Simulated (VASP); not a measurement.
# SnAs (Fm-3m) in VASP: further runs, part 2 of 2

VASP 6.6.1. Earlier steps stand in the parts before.

## (3) Single point, r2SCAN

Contents of POSCAR:

```
SnAs
1.0
    0.0000000000      2.8746270595      2.8746270595
    2.8746270595      0.0000000000      2.8746270595
    2.8746270595      2.8746270595      0.0000000000
Sn As
1 1
Direct
    0.0000000000      0.0000000000      0.0000000000
    0.5000000000      0.5000000000      0.5000000000
```

Contents of INCAR.step1:

```
SYSTEM = SnAs
PREC = Accurate ; ENCUT = 520
ISMEAR = 0 ; SIGMA = 0.05
LREAL = .FALSE. ; LASPH = .TRUE.
NELM = 100 ; NBANDS = 16
GGA = PE ; ALGO = Normal
EDIFF = 1E-4 ; LWAVE = .TRUE.
LCHARG = .FALSE.
```

Contents of INCAR.step2:

```
SYSTEM = SnAs
PREC = Accurate ; ENCUT = 520
EDIFF = 1E-6 ; ISMEAR = 0
SIGMA = 0.05 ; LREAL = .FALSE.
LASPH = .TRUE. ; NELM = 100
ALGO = Normal ; ISIF = 2
LWAVE = .FALSE. ; LCHARG = .FALSE.
METAGGA = R2SCAN ; LMIXTAU = .TRUE.
NBANDS = 16 ; ISTART = 1
```

Contents of KPOINTS:

```
Automatic mesh
0
G
  14 14 14
  0 0 0
```

Potentials or basis: VASP PAW PBE potentials, release 64 (Sn_d, As).

The run is started by

```console
$ cat potpaw_PBE.64/Sn_d/POTCAR potpaw_PBE.64/As/POTCAR > POTCAR
$ cp INCAR.step1 INCAR
$ mpirun -np 1 vasp_std > vasp.out
$ cp INCAR.step2 INCAR
$ mpirun -np 1 vasp_std > vasp.out
```

OUTCAR:

```text
SYSTEM = SnAs
   PREC = Accurate
   ENCUT = 520
   EDIFF = 1E-6
   ISMEAR = 0
   LREAL = .FALSE.
   LASPH = .TRUE.
   NELM = 100
   ISIF = 2
   METAGGA = R2SCAN
   ISTART = 1

 ion  position               nearest neighbor table
   1  0.000  0.000  0.000-   2 2.87   2 2.87   2 2.87   2 2.87   2 2.87   2 2.87
   2  0.500  0.500  0.500-   1 2.87   1 2.87   1 2.87   1 2.87   1 2.87   1 2.87

  LATTYP: Found a face centered cubic cell.
 ALAT       =     5.7492541190

  Lattice vectors:

 A1 = (   0.0000000000,   2.8746270595,   2.8746270595)
 A2 = (   2.8746270595,   0.0000000000,   2.8746270595)
 A3 = (   2.8746270595,   2.8746270595,   0.0000000000)

Analysis of symmetry for initial positions (statically):
=====================================================================
 Subroutine PRICEL returns:
 Original cell was already a primitive cell.

 Routine SETGRP: Setting up the symmetry group for a
 face centered cubic supercell.

 Subroutine GETGRP returns: Found 48 space group operations
 (whereof 48 operations were pure point group operations)
 out of a pool of 48 trial point group operations.

The static configuration has the point symmetry O_h .

Analysis of symmetry for dynamics (positions and initial velocities):
=====================================================================
 Subroutine PRICEL returns:
 Original cell was already a primitive cell.

 Routine SETGRP: Setting up the symmetry group for a
 face centered cubic supercell.

 Subroutine GETGRP returns: Found 48 space group operations
 (whereof 48 operations were pure point group operations)
 out of a pool of 48 trial point group operations.

The dynamic configuration has the point symmetry O_h .

 Subroutine INISYM returns: Found 48 space group operations
 (whereof 48 operations are pure point group operations),
 and found     1 'primitive' translations

----------------------------------------------------------------------------------------

[... 107 lines left out ...]
   ISMEAR =     0;   SIGMA  =   0.05  broadening in eV -4-tet -1-fermi 0-gaus
   EFERMI_NEDOS =   21; number of points for ismear=-14 and -15
   IALGO  =     38    algorithm
   IMIX   =      4    mixing-type and parameters
     AMIX     =   0.40;   BMIX     =  1.00
     AMIX_MAG =   1.60;   BMIX_MAG =  1.00
  volume/ion in A,a.u.               =      23.75       160.30
  Fermi-wavevector in a.u.,A,eV,Ry     =   1.206150  2.279292 19.793714  1.454797
  Thomas-Fermi vector in A             =   2.341825
   LORBIT       =      0    0 simple, 1 ext, 2 COOP (PROOUT), +10 PAW based schemes
   METAGGA = R2SCAN    functional components
   LHFCALC =     F    Hartree Fock is set to
   AEXX    =    0.0000 exact exchange contribution
   IVDW    =     0    specifies the selected vdW correction
   LEPSILON=     F    determine dielectric tensor
   LRPA    =     F    only Hartree local field effects (RPA)
 non-spin polarized calculation
 Gauss-broadening in eV      SIGMA  =   0.05
  energy-cutoff  :      520.00
  volume of cell :       47.51
 maximum number of plane-waves:      1299
   NGX = 15   NGY = 15   NGZ = 15

 number of electron      18.9999989 magnetization

 Free energy of the ion-electron system (eV)
  ---------------------------------------------------
  ext. energy  EPLUGINS =         0.00000000
  ---------------------------------------------------
  free energy    TOTEN  =       -39.55946454 eV

  energy without entropy =      -39.55905962  energy(sigma->0) =      -39.55926208

 E-fermi :   6.8345     XC(G=0): -10.9064

 val. band max:        6.7419820877   @ k =  -0.0714   0.0714   0.0000
 cond. band min:       6.8671261489   @ k =   0.5000   0.2857   0.1429
 fundamental gap:      0.1251440611
 Fermi energy:         6.8344760999

 k-point     1 :       0.0000    0.0000    0.0000
  band No.  band energies     occupation
      1     -15.4832      2.00000
      2     -15.4832      2.00000
      3     -15.4654      2.00000
      4     -15.4654      2.00000
      5     -15.4654      2.00000
      6      -6.8756      2.00000
[... 433 lines left out ...]
      3     -15.4673      2.00000
      4     -15.4535      2.00000
      5     -15.4513      2.00000
      6      -5.9788      2.00000
[... 8 lines left out ...]
     15      15.9672      0.00000
     16      16.2039      0.00000

 [... further k-points ...]
[... 5 lines left out ...]
  --------------------------------------------------------------------------------------
  -------------------------------------------------------------------------------------
  Total        0.0102626      0.0102626      0.0102626     -0.0000000     -0.0000000      0.0000000
  in kB        0.3460941      0.3460941      0.3460941     -0.0000000     -0.0000000      0.0000000
  external PRESSURE =       0.3460941 kB  Pullay stress =       0.0000000 kB

 VOLUME and BASIS-vectors are now :
 -----------------------------------------------------------------------------
  energy-cutoff  :      520.00
  volume of cell :       47.51
      direct lattice vectors                 reciprocal lattice vectors
     0.000000000  2.874627059  2.874627059    -0.173935606  0.173935606  0.173935606
     2.874627059  0.000000000  2.874627059     0.173935606 -0.173935606  0.173935606
     2.874627059  2.874627059  0.000000000     0.173935606  0.173935606 -0.173935606

 POSITION                                       TOTAL-FORCE (eV/Angst)
 -----------------------------------------------------------------------------------
      0.00000      0.00000      0.00000         0.000000      0.000000     -0.000000
      2.87463      2.87463      2.87463        -0.000000     -0.000000      0.000000
 -----------------------------------------------------------------------------------
    total drift:                               -0.000000      0.000000      0.000000

  FREE ENERGIE OF THE ION-ELECTRON SYSTEM (eV)
  ---------------------------------------------------
  free  energy   TOTEN  =       -39.5594645352 eV

  energy  without entropy=      -39.5590596177  energy(sigma->0) =      -39.55926208
```

It took 2.8 min on 1 thread of Intel Xeon 6975P-C (Granite Rapids), shared host; peak memory 0.23 GiB.

What came out:

```
Free energy            : -39.5595 eV
Pressure               : 0.0 GPa
Band gap on the k mesh : none (metal or under the smearing width)
```

Levels at points of the mesh, in eV from the Fermi level:
```
           k point  band 8  band 9  band 10  band 11  band 12  band 13
(0.00, 0.00, 0.00)   -1.28   -1.28    -1.28     5.73     5.73     5.73
(0.50, 0.00, 0.00)   -0.77   -0.77     1.15     1.44     1.44     2.58
(0.50, 0.50, 0.00)   -5.67   -3.50    -3.50     3.10     7.86     7.86
```

Caveat: the PAW data sets were made with another functional, which shifts forces and pressure a little.
